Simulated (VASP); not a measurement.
# ZrZn (Pm-3m) in VASP: single point with r2SCAN

Aim: the single point of ZrZn with r2SCAN.

All numbers are computed with VASP 6.6.1; they aren't measurements. Logs are shortened: lines on timing, memory, paths and dates and some standing lists are left out, and cuts for length are marked.

**1. Starting point**

The structure is cubic, space group Pm-3m (No. 221). Conventional cell: a = 3.324 Å, b = 3.324 Å, c = 3.324 Å, α = 90.00°, β = 90.00°, γ = 90.00°. Around Zr (site symmetry m-3m) lie 8 Zn at 2.88 Å. Around Zn (site symmetry m-3m) lie 8 Zr at 2.88 Å.

**2. Single point, r2SCAN**

The input, POSCAR:

```
ZrZn
1.0
    3.3236992614      0.0000000000      0.0000000000
    0.0000000000      3.3236992614      0.0000000000
    0.0000000000      0.0000000000      3.3236992614
Zr Zn
1 1
Direct
    0.5000000000      0.5000000000      0.5000000000
    0.0000000000      0.0000000000      0.0000000000
```

The input, INCAR.step1:

```
SYSTEM = ZrZn
PREC = Accurate
ENCUT = 520
ISMEAR = -1
SIGMA = 0.08
LREAL = .FALSE.
LASPH = .TRUE.
NELM = 100
NBANDS = 19
GGA = PE
ALGO = Normal
EDIFF = 1E-4
LWAVE = .TRUE.
LCHARG = .FALSE.
```

The input, INCAR.step2:

```
SYSTEM = ZrZn
PREC = Accurate
ENCUT = 520
EDIFF = 1E-7
ISMEAR = -1
SIGMA = 0.08
LREAL = .FALSE.
LASPH = .TRUE.
NELM = 100
ALGO = Normal
ISIF = 2
LWAVE = .FALSE.
LCHARG = .TRUE.
METAGGA = R2SCAN
LMIXTAU = .TRUE.
LELF = .TRUE.
LVHAR = .TRUE.
NBANDS = 19
ISTART = 1
```

The input, KPOINTS:

```
Automatic mesh
0
G
  12 12 12
  0 0 0
```

Potentials or basis: VASP PAW PBE potentials, release 64 (Zr_sv, Zn).

Run with:

```bash
cat potpaw_PBE.64/Zr_sv/POTCAR potpaw_PBE.64/Zn/POTCAR > POTCAR
cp INCAR.step1 INCAR
mpirun -np 1 vasp_std > vasp.out
cp INCAR.step2 INCAR
mpirun -np 1 vasp_std > vasp.out
```

OUTCAR:

```text
SYSTEM = ZrZn
   PREC = Accurate
   ENCUT = 520
   EDIFF = 1E-7
   ISMEAR = -1
   LREAL = .FALSE.
   LASPH = .TRUE.
   NELM = 100
   ISIF = 2
   METAGGA = R2SCAN
   ISTART = 1

 ion  position               nearest neighbor table
   1  0.500  0.500  0.500-   2 2.88   2 2.88   2 2.88   2 2.88   2 2.88   2 2.88   2 2.88   2 2.88

   2  0.000  0.000  0.000-   1 2.88   1 2.88   1 2.88   1 2.88   1 2.88   1 2.88   1 2.88   1 2.88

  LATTYP: Found a simple cubic cell.
 ALAT       =     3.3236992614

  Lattice vectors:

 A1 = (   3.3236992614,   0.0000000000,   0.0000000000)
 A2 = (   0.0000000000,   3.3236992614,   0.0000000000)
 A3 = (   0.0000000000,   0.0000000000,   3.3236992614)

Analysis of symmetry for initial positions (statically):
=====================================================================
 Subroutine PRICEL returns:
 Original cell was already a primitive cell.

 Routine SETGRP: Setting up the symmetry group for a
 simple cubic supercell.

 Subroutine GETGRP returns: Found 48 space group operations
 (whereof 48 operations were pure point group operations)
 out of a pool of 48 trial point group operations.

The static configuration has the point symmetry O_h .

Analysis of symmetry for dynamics (positions and initial velocities):
=====================================================================
 Subroutine PRICEL returns:
 Original cell was already a primitive cell.

 Routine SETGRP: Setting up the symmetry group for a
 simple cubic supercell.

 Subroutine GETGRP returns: Found 48 space group operations
 (whereof 48 operations were pure point group operations)
 out of a pool of 48 trial point group operations.

The dynamic configuration has the point symmetry O_h .

 Subroutine INISYM returns: Found 48 space group operations
 (whereof 48 operations are pure point group operations),
 and found     1 'primitive' translations

----------------------------------------------------------------------------------------

                                     Primitive cell

  volume of cell :      36.7168

  direct lattice vectors                    reciprocal lattice vectors
     3.323699261  0.000000000  0.000000000     0.300869580  0.000000000  0.000000000
     0.000000000  3.323699261  0.000000000     0.000000000  0.300869580  0.000000000
     0.000000000  0.000000000  3.323699261     0.000000000  0.000000000  0.300869580

  length of vectors
     3.323699261  3.323699261  3.323699261     0.300869580  0.300869580  0.300869580

  position of ions in fractional coordinates (direct lattice)
     0.500000000  0.500000000  0.500000000
     0.000000000  0.000000000  0.000000000

  ion indices of the primitive-cell ions
   primitive index   ion index
                 1           1
                 2           2

----------------------------------------------------------------------------------------

 KPOINTS: Automatic mesh

Automatic generation of k-mesh.
 Grid dimensions read from file:
 generate k-points for:   12   12   12

 Generating k-lattice:

  Cartesian coordinates                     Fractional coordinates (reciprocal lattice)
     0.025072465  0.000000000  0.000000000     0.083333333  0.000000000  0.000000000
     0.000000000  0.025072465  0.000000000     0.000000000  0.083333333  0.000000000
     0.000000000  0.000000000  0.025072465     0.000000000  0.000000000  0.083333333

  Length of vectors
     0.025072465  0.025072465  0.025072465

  Shift w.r.t. Gamma in fractional coordinates (k-lattice)
     0.000000000  0.000000000  0.000000000

 Subroutine IBZKPT returns following result:
 ===========================================

 Found     84 irreducible k-points:

 Following reciprocal coordinates:
            Coordinates               Weight
  0.000000  0.000000  0.000000      1.000000
  0.083333  0.000000  0.000000      6.000000
  0.166667  0.000000  0.000000      6.000000
  0.250000  0.000000  0.000000      6.000000
  0.333333  0.000000  0.000000      6.000000
  0.416667  0.000000  0.000000      6.000000
[... 16 lines left out ...]
  0.333333  0.333333  0.000000     12.000000
  0.416667  0.333333  0.000000     24.000000
 [... further k-points ...]
   k-points           NKPTS =     84   k-points in BZ     NKDIM =     84   number of bands    NBANDS=     19
   number of dos      NEDOS =    301   number of ions     NIONS =      2
   total plane-waves  NPLWV =  21952
   dimension x,y,z NGX =    28 NGY =   28 NGZ =   28
   dimension x,y,z NGXF=    56 NGYF=   56 NGZF=   56
   ions per type =               1   1
   NGX,Y,Z   is equivalent  to a cutoff of  14.01, 14.01, 14.01 a.u.
   NGXF,Y,Z  is equivalent  to a cutoff of  28.01, 28.01, 28.01 a.u.
 SYSTEM =  ZrZn
   PREC   = accura    normal or accurate (medium, high low for compatibility)
   ISTART =      1    job   : 0-new  1-cont  2-samecut
   ICHARG =      0    charge: 1-file 2-atom 10-const
   ISPIN  =      1    spin polarized calculation?
   LNONCOLLINEAR =      F non collinear calculations
   LSORBIT =      F    spin-orbit coupling
   LASPH  =      T    aspherical Exc in radial PAW
   ENCUT  =  520.0 eV  38.22 Ry    6.18 a.u.   6.18  6.18  6.18*2*pi/ulx,y,z
   NELM   =    100;   NELMIN=  2; NELMDL=  0     # of ELM steps
   EDIFF  = 0.1E-06   stopping-criterion for ELM
   LREAL  =      F    real-space projection
   EDIFFG = 0.1E-05   stopping-criterion for IOM
   NSW    =      0    number of steps for IOM
   IBRION =     -1    ionic relax: 0-MD 1-quasi-New 2-CG
   NFREE  =      0    steps in history (QN), initial steepest desc. (CG)
   ISIF   =      2    stress and relaxation
   ISYM   =      2    0-nonsym 1-usesym 2-fastsym
   POTIM  = 0.5000    time-step for ionic-motion
   TEBEG  =    0.0;   TEEND  =   0.0 temperature during run
   PSTRESS=    0.0 pullay stress
   NELECT =      24.0000    total number of electrons
   NUPDOWN=      -1.0000    fix difference up-down
   EMIN   =  10.00;   EMAX   =-10.00  energy-range for DOS
   EFERMI =   0.00;   METHOD = LEGACY
   ISMEAR =    -1;   SIGMA  =   0.08  broadening in eV -4-tet -1-fermi 0-gaus
   EFERMI_NEDOS =   21; number of points for ismear=-14 and -15
   IALGO  =     38    algorithm
   IMIX   =      4    mixing-type and parameters
     AMIX     =   0.40;   BMIX     =  1.00
     AMIX_MAG =   1.60;   BMIX_MAG =  1.00
  volume/ion in A,a.u.               =      18.36       123.89
  Fermi-wavevector in a.u.,A,eV,Ry     =   1.420769  2.684864 27.464517  2.018585
  Thomas-Fermi vector in A             =   2.541649
   LORBIT       =      0    0 simple, 1 ext, 2 COOP (PROOUT), +10 PAW based schemes
   METAGGA = R2SCAN    functional components
   LHFCALC =     F    Hartree Fock is set to
   AEXX    =    0.0000 exact exchange contribution
   IVDW    =     0    specifies the selected vdW correction
   LEPSILON=     F    determine dielectric tensor
   LRPA    =     F    only Hartree local field effects (RPA)
 non-spin polarized calculation
  energy-cutoff  :      520.00
  volume of cell :       36.72
 maximum number of plane-waves:      1021
 NGX is ok and might be reduce to    28
   NGX = 13   NGY = 13   NGZ = 13

 number of electron      23.9999998 magnetization

 Free energy of the ion-electron system (eV)
  ---------------------------------------------------
  ext. energy  EPLUGINS =         0.00000000
  ---------------------------------------------------
  free energy    TOTEN  =       -32.31199218 eV

  energy without entropy =      -32.30146240  energy(sigma->0) =      -32.30672729

 E-fermi :   6.8772     XC(G=0): -12.5159

 val. band max:        6.7442919354   @ k =   0.5000   0.3333   0.0000
 cond. band min:       6.9565030041   @ k =   0.5000   0.2500   0.0000
 fundamental gap:      0.2122110687
 Fermi energy:         6.8772312638

 k-point     1 :       0.0000    0.0000    0.0000
  band No.  band energies     occupation
      1     -43.7427      2.00000
      2     -20.8945      2.00000
      3     -20.8945      2.00000
      4     -20.8945      2.00000
      5      -1.4974      2.00000
      6      -0.7885      2.00000
[... 11 lines left out ...]
     18      12.6769      0.00000
     19      19.2059      0.00000

 k-point     2 :       0.0833    0.0000    0.0000
  band No.  band energies     occupation
      1     -43.7403      2.00000
      2     -20.9241      2.00000
      3     -20.8921      2.00000
      4     -20.8921      2.00000
      5      -1.3727      2.00000
      6      -0.7785      2.00000
[... 11 lines left out ...]
     18      13.2196      0.00000
     19      19.5489      0.00000

 k-point     3 :       0.1667    0.0000    0.0000
  band No.  band energies     occupation
      1     -43.7340      2.00000
      2     -21.0040      2.00000
      3     -20.8856      2.00000
      4     -20.8856      2.00000
      5      -1.0159      2.00000
      6      -0.7511      2.00000
[... 11 lines left out ...]
     18      14.2763      0.00000
     19      18.6974      0.00000

 k-point     4 :       0.2500    0.0000    0.0000
  band No.  band energies     occupation
      1     -43.7254      2.00000
      2     -21.1113      2.00000
      3     -20.8766      2.00000
      4     -20.8766      2.00000
      5      -0.7136      2.00000
      6      -0.6785      2.00000
[... 11 lines left out ...]
     18      15.4809      0.00000
     19      17.5598      0.00000

 k-point     5 :       0.3333    0.0000    0.0000
  band No.  band energies     occupation
      1     -43.7167      2.00000
      2     -21.2167      2.00000
      3     -20.8677      2.00000
      4     -20.8677      2.00000
      5      -0.6758      2.00000
      6      -0.5836      2.00000
[... 11 lines left out ...]
     18      16.7635      0.00000
     19      16.7635      0.00000
[... 334 lines left out ...]
      2     -21.2607      2.00000
      3     -21.0630      2.00000
      4     -20.8419      2.00000
      5      -0.6582      2.00000
      6      -0.6159      2.00000
[... 11 lines left out ...]
     18      16.5181      0.00000
     19      17.6833      0.00000

 k-point    22 :       0.5000    0.2500    0.0000
  band No.  band energies     occupation
      1     -43.6914      2.00000
      2     -21.2873      2.00000
      3     -21.0596      2.00000
      4     -20.8394      2.00000
      5      -0.6539      2.00000
      6      -0.6242      2.00000
[... 11 lines left out ...]
     18      16.0522      0.00000
     19      17.7579      0.00000

 k-point    23 :       0.3333    0.3333    0.0000
  band No.  band energies     occupation
      1     -43.6916      2.00000
      2     -21.1787      2.00000
      3     -21.1662      2.00000
      4     -20.8393      2.00000
      5      -0.6826      2.00000
      6      -0.6439      2.00000
[... 11 lines left out ...]
     18      16.5226      0.00000
     19      17.2697      0.00000

 k-point    24 :       0.4167    0.3333    0.0000
  band No.  band energies     occupation
      1     -43.6854      2.00000
      2     -21.2447      2.00000
      3     -21.1614      2.00000
      4     -20.8323      2.00000
      5      -0.6961      2.00000
      6      -0.6746      2.00000
[... 11 lines left out ...]
     18      15.8561      0.00000
     19      17.0227      0.00000

 [... further k-points ...]
[... 5 lines left out ...]
  --------------------------------------------------------------------------------------
  -------------------------------------------------------------------------------------
  Total        0.0252491      0.0252491      0.0252491      0.0000000      0.0000000     -0.0000000
  in kB        1.1017696      1.1017696      1.1017696      0.0000000      0.0000000     -0.0000000
  external PRESSURE =       1.1017696 kB  Pullay stress =       0.0000000 kB

 VOLUME and BASIS-vectors are now :
 -----------------------------------------------------------------------------
  energy-cutoff  :      520.00
  volume of cell :       36.72
      direct lattice vectors                 reciprocal lattice vectors
     3.323699261  0.000000000  0.000000000     0.300869580  0.000000000  0.000000000
     0.000000000  3.323699261  0.000000000     0.000000000  0.300869580  0.000000000
     0.000000000  0.000000000  3.323699261     0.000000000  0.000000000  0.300869580

 POSITION                                       TOTAL-FORCE (eV/Angst)
 -----------------------------------------------------------------------------------
      1.66185      1.66185      1.66185         0.000000      0.000000      0.000000
      0.00000      0.00000      0.00000         0.000000      0.000000      0.000000
 -----------------------------------------------------------------------------------
    total drift:                               -0.000000      0.000000      0.000000

  FREE ENERGIE OF THE ION-ELECTRON SYSTEM (eV)
  ---------------------------------------------------
  free  energy   TOTEN  =       -32.3119921754 eV

  energy  without entropy=      -32.3014624013  energy(sigma->0) =      -32.30672729
```

It took 2.7 min on 1 thread of Intel Xeon Platinum 8259CL at 2.50GHz (Skylake/Cascade Lake), shared host; peak memory 0.21 GiB.

What came out:

```
Free energy            : -32.3120 eV
Pressure               : 0.1 GPa
Band gap on the k mesh : none (metal or under the smearing width)
```

Caveat: the PAW data sets were made with another functional, which shifts forces and pressure a little.
